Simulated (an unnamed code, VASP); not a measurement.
## AgI (Iodargyrite): VASP beside the unnamed code

Aim: how closely do two programs agree when they are given the same cell, functional and k mesh? The cell is taken from a series of runs on this material, whose earlier steps may have relaxed, scaled, displaced or heated it; both programs get it as it stands.

Main program and level: unnamed code; plane waves, with VASP 6.6.1 beside it; dielectric response at PBE and single point at PBE.

### Step 1. Starting point

The structure is hexagonal, space group P6_3mc (No. 186). The conventional cell has a = 4.590 Å, b = 4.590 Å, c = 7.520 Å, α = 90.00°, β = 90.00°, γ = 120.00°. Nearest to I lie 4 Ag at 2.78 to 2.82 Å. Nearest to Ag lie 4 I at 2.78 to 2.82 Å. Farther neighbours and most contacts between anions are not listed.

### Step 2. The unnamed code: dielectric response, PBE

The unnamed code runs on its default PAW (the set named soft_2) files.

The response to a field tests empty states and converges slowly with the mesh.

Input file input.yaml:

```yaml
crystal:
  lattice:
    - [4.59, 0.0, 0.0]
    - [-2.295, 3.9750566034, 0.0]
    - [0.0, 0.0, 7.52]
  atoms:
    - { symbol: I, position: [0.3333333333, 0.6666666667, 0.5] }
    - { symbol: I, position: [0.6666666667, 0.3333333333, 0.0] }
    - { symbol: Ag, position: [0.3333333333, 0.6666666667, 0.13] }
    - { symbol: Ag, position: [0.6666666667, 0.3333333333, 0.63] }
kpoints:
  mp_grid: { grid: [6, 6, 3] }
scf:
  occupations: { method: fixed }
hamiltonian:
  xc: pbe
  pseudopotentials: { kind: paw }
dielectric: {}
```

On the command line:

```console
$ dft run input.yaml --threads 4 --pin off --max-ram 8192MiB --backend cpu --events-out ev --progress --plain --runs-dir out
```

Numbers of over 12 decimals in the logs are rounded to 6 here.

Output:

```text
Engine: dft, x86_64-unknown-linux-gnu
Pseudopotentials: kind: paw
Pseudopotential: I, paw, valence charge 17, recommended cutoff 420 eV (normal), I.paw
Pseudopotential: Ag, paw, valence charge 19, recommended cutoff 420 eV (normal), Ag.paw
Functional definition: PBE
  parameter kappa = 0.804
  parameter beta = 0.066725
  exchange = pbe_x(kappa = kappa, mu = beta*pi^2/3)
  correlation = pbe_c(beta = beta)
Crystal: 4 atoms, lattice volume = 137.206 Å³
Basis set: ecut = 420 eV, 2731 PW (Γ), exchange–correlation on 64×64×108 points (8 copies of the dense FFT grid, shifted against one another)
Bands: 44, of which v1, the nominal top of the filled ones, is band 36 counted from 1 (35 counted from 0)
Symmetry: 12 space group operations
k-points: 34 of 108 (irreducible under 2 space group operations, time reversal used)
Non-local potential: I, projectors of the file, l = 0: 2, l = 1: 2, l = 2: 2, l = 3: 2
Non-local potential: Ag, projectors of the file, l = 0: 3, l = 1: 2, l = 2: 2, l = 3: 1
PAW form: soft (Blöchl's): semilocal exchange-correlation on the pseudo side does not see the compensation charge
PAW one-centre angular grid: I, 590 points (default); XC on 64 Gauss nodes
PAW one-centre angular grid: Ag, 590 points (default); XC on 64 Gauss nodes
Initial density: superposition of atomic densities (neutral atoms: chi_scale 0, normalization atom), corrected by the library's trained network
Initial wavefunctions: pseudopotential atomic-orbital guess
Functional: x = pbe(κ = 0.804, μ = 0.219515), c = pbe(β = 0.066725)
SCF iter   1: F=—  HF=-30207.961408 eV  |F-HF|=—  |Δ(HF+E_count)|=         —  Δρ=9.41e-4  dr2=2.10e-3  ethr=1.77e-3  ⟨swp⟩=5.1  Hψ=5017  notcnv=0  defer=199
preconditioner: auto → Resta (q_TF=auto, 2.450 Å⁻¹)  ε∞=4.9  [insulator: Δε(μ)=1.371 eV  Ē_g=9.652 eV  n_scr=34 (ndim 8)  ℏωp=19.0 eV  f_vac=0.219  ε∞_Penn≈4.9]
SCF iter   2: F=—  HF=-30207.962214 eV  |F-HF|=—  |Δ(HF+E_count)|=   8.06e-4  Δρ=6.12e-4  dr2=8.09e-4  ethr=2.92e-6  ⟨swp⟩=3.1  Hψ=2744  notcnv=0  defer=204
SCF iter   3: F=—  HF=-30207.962259 eV  |F-HF|=—  |Δ(HF+E_count)|=   4.46e-5  Δρ=3.28e-4  dr2=1.56e-4  ethr=1.12e-6  ⟨swp⟩=2.0  Hψ=2062  notcnv=0  defer=203
SCF iter   4: F=—  HF=-30207.962285 eV  |F-HF|=—  |Δ(HF+E_count)|=   2.65e-5  Δρ=1.07e-4  dr2=1.55e-5  ethr=2.17e-7  ⟨swp⟩=2.0  Hψ=1947  notcnv=0  defer=203
SCF iter   5: F=—  HF=-30207.962300 eV  |F-HF|=—  |Δ(HF+E_count)|=   1.54e-5  Δρ=3.85e-5  dr2=3.40e-6  ethr=2.15e-8  ⟨swp⟩=2.0  Hψ=1931  notcnv=0  defer=200
SCF iter   6: F=—  HF=-30207.962302 eV  |F-HF|=—  |Δ(HF+E_count)|=   1.87e-6  Δρ=1.12e-5  dr2=2.12e-7  ethr=4.72e-9  ⟨swp⟩=2.0  Hψ=2003  notcnv=0  defer=200
SCF iter   7: F=—  HF=-30207.962303 eV  |F-HF|=—  |Δ(HF+E_count)|=   3.25e-7  Δρ=6.11e-6  dr2=5.77e-8  ethr=2.95e-10  ⟨swp⟩=2.0  Hψ=2341  notcnv=0  defer=201
SCF iter   8: F=—  HF=-30207.962303 eV  |F-HF|=—  |Δ(HF+E_count)|=   3.97e-8  Δρ=1.31e-6  dr2=2.52e-9  ethr=8.01e-11  ⟨swp⟩=2.0  Hψ=2341  notcnv=0  defer=202
SCF iter   9: F=—  HF=-30207.962303 eV  |F-HF|=—  |Δ(HF+E_count)|=   5.47e-9  Δρ=4.39e-7  dr2=2.97e-10  ethr=3.49e-12  ⟨swp⟩=2.0  Hψ=1989  notcnv=0  defer=202
SCF iter  10: F=-30207.962303 eV  HF=-30207.962303 eV  |F-HF|=2.55e-11  |Δ(HF+E_count)|=  4.26e-10  Δρ=1.09e-7  dr2=2.15e-11  ethr=1.00e-12  ⟨swp⟩=12.4  Hψ=7069  notcnv=0
SCF 1 converged in 10 iterations: F = -30207.962303 eV  dr2 = 2.15e-11
  greatest PAW one-centre occupation: 1.000 electrons in one spin orbital (limit 2), on the Ag atom at site 2 (counted from 0), in its partial waves of l = 0
NSCF: frozen V_eff on 4 k-points
DFPT response loops at Γ: preconditioner auto → none (the input reference at scf.mixing.eps_inf says where Resta's filter doesn't serve); β = 0.50; Broyden in place of MSR1
── the response to a field inside a basis, on 10×10×6 k-points: an SCF that follows is theirs, and a resumed run solves both again ──
Bands: 37, of which v1, the nominal top of the filled ones, is band 36 counted from 1 (35 counted from 0)
k-points: 90 of 600 (irreducible under 4 space group operations, time reversal used)
Initial density: handed on by an earlier stage of this run
Initial wavefunctions: pseudopotential atomic-orbital guess (no wavefunctions were taken with the density)
Eigensolver: Dense (90 Hₖ)
SCF iter   1: F=—  HF=-30207.908372 eV  |F-HF|=—  |Δ(HF+E_count)|=         —  Δρ=1.88e-4  dr2=1.44e-5  ethr=1.00e-1
preconditioner: auto → Resta (q_TF=auto, 2.450 Å⁻¹)  ε∞=7.9  [insulator: Δε(μ)=1.625 eV  Ē_g=7.218 eV  n_scr=34 (ndim 8)  ℏωp=19.0 eV  f_vac=0.219  ε∞_Penn≈7.9]
SCF iter   2: F=—  HF=-30207.908386 eV  |F-HF|=—  |Δ(HF+E_count)|=   1.39e-5  Δρ=1.05e-4  dr2=6.14e-6  ethr=2.00e-8
SCF iter   3: F=—  HF=-30207.908392 eV  |F-HF|=—  |Δ(HF+E_count)|=   6.52e-6  Δρ=1.70e-5  dr2=6.36e-7  ethr=8.53e-9
SCF iter   4: F=—  HF=-30207.908392 eV  |F-HF|=—  |Δ(HF+E_count)|=   2.62e-8  Δρ=7.84e-6  dr2=1.42e-7  ethr=8.84e-10
SCF iter   5: F=-30207.908392 eV  HF=-30207.908392 eV  |F-HF|=2.89e-8  |Δ(HF+E_count)|=   1.22e-7  Δρ=2.46e-6  dr2=1.42e-8  ethr=1.97e-10
SCF 1 converged in 5 iterations: F = -30207.908392 eV  dr2 = 1.42e-8
  greatest PAW one-centre occupation: 1.000 electrons in one spin orbital (limit 2), on the Ag atom at site 3 (counted from 0), in its partial waves of l = 0
DFPT response loops at Γ: mixed as the last ones told, above
SCF converged after 10 iterations
Free energy (F): -30207.962303 eV
Harris-Foulkes:  -30207.962303 eV  (|F-HF|=2.55e-11)
Internal energy: -30207.962303 eV  (E = F + TS)
E sigma→0 (E₀):  -30207.962303 eV
Fermi energy:    6.773354 eV
--- Per-component energies (eV) ---
  E_band       = -1560.789822
  E_kinetic    = 1434.192973
  E_local      = -11048.341308  (includes V_loc(G=0)·N_el)
  E_nonlocal   = -16.143789
  E_hartree    = 5228.871849
  E_xc         = -623.281849
  E_vxc        = -723.468204  (∫ρ·V_xc dr)
  E_paw        = -17442.122869  (= ΣΔE_a)
  E_vpaw       = -1664.773821  (= ΣTr[D̂ρ^β])
  E_aug_tail   = 0.000604  (compensation charges beyond the density's cutoff)
  E_ewald      = -7741.137914
  E_smearing   = -0.000000  (= −TS)
  E_closure    = 0.000000  (closes the sum)
  Σ components = -30207.962303   (vs F -30207.962303, Δ=0.00e0)
--- Band table (eV; the first three rows and the last of 34) ---
  k-point 0: bands = [... 32 lower, 6.0271, 6.7389, 6.7734, 6.7734, 8.1490, 9.4685, 12.5603, 12.5603, ... 4 higher]
  k-point 1: bands = [... 32 lower, 6.2051, 6.2051, 6.5773, 6.5773, 9.1032, 9.5292, 12.2681, 12.6924, ... 4 higher]
  k-point 2: bands = [... 32 lower, 5.7576, 5.9751, 6.5604, 6.6127, 9.0176, 10.1479, 11.9580, 12.8308, ... 4 higher]
  k-point 33: bands = [... 32 lower, 4.9229, 5.2505, 5.5520, 5.8057, 10.2985, 10.8284, 11.8906, 12.1500, ... 4 higher]
--- Dielectric response (ions clamped): 3 representative field directions + reference, inside a basis on a mesh of 600 k-points (Σ response iterations 18) ---
  ε∞ (high-frequency dielectric tensor):
        5.172389    -0.000000     0.000000
       -0.000000     5.172389     0.000000
        0.000000     0.000000     5.340926
  Born effective charges Z* (e; rows j = field, columns β = displacement):
    site 0:
        -1.18457    0.00000   -0.00000
         0.00000   -1.18457    0.00000
        -0.00000    0.00000   -1.22237
    site 1:
        -1.18457    0.00000    0.00000
         0.00000   -1.18457    0.00000
         0.00000   -0.00000   -1.22237
    site 2:
         1.18457   -0.00000   -0.00000
        -0.00000    1.18457    0.00000
        -0.00000    0.00000    1.22237
    site 3:
         1.18457   -0.00000    0.00000
        -0.00000    1.18457   -0.00000
         0.00000   -0.00000    1.22237
  Z* charge neutrality: 5.769e-3 e pre-enforcement
  solved inside a basis spanned on kpoints, on 10×10×6 k-points, its susceptibility summed on 14×14×8: ε∞ is read to err by 2.1e-2, Z* by 2.2e-2 e (field_mesh: kpoints solves on kpoints); Z* is corrected for what the basis lacks
```

The job ended after 46 s (4 threads of Intel Xeon Platinum 8488C (Sapphire Rapids), shared host; peak memory 1.4 GiB).

(Continued in part 2 of 3.)

[Lines on the potential files, build, host, timing and source positions are cut from VASP's logs without a mark.]

[Logs are printed without paths, hosts, clocks, repeated set-up lines and the standing remarks that a program may print on its own settings, such as how far it seeks lower states.]

[Hosts, paths, dates, database ids (printed as entryN), source tags and the programs' standing remarks are cut or masked in the printed files.]
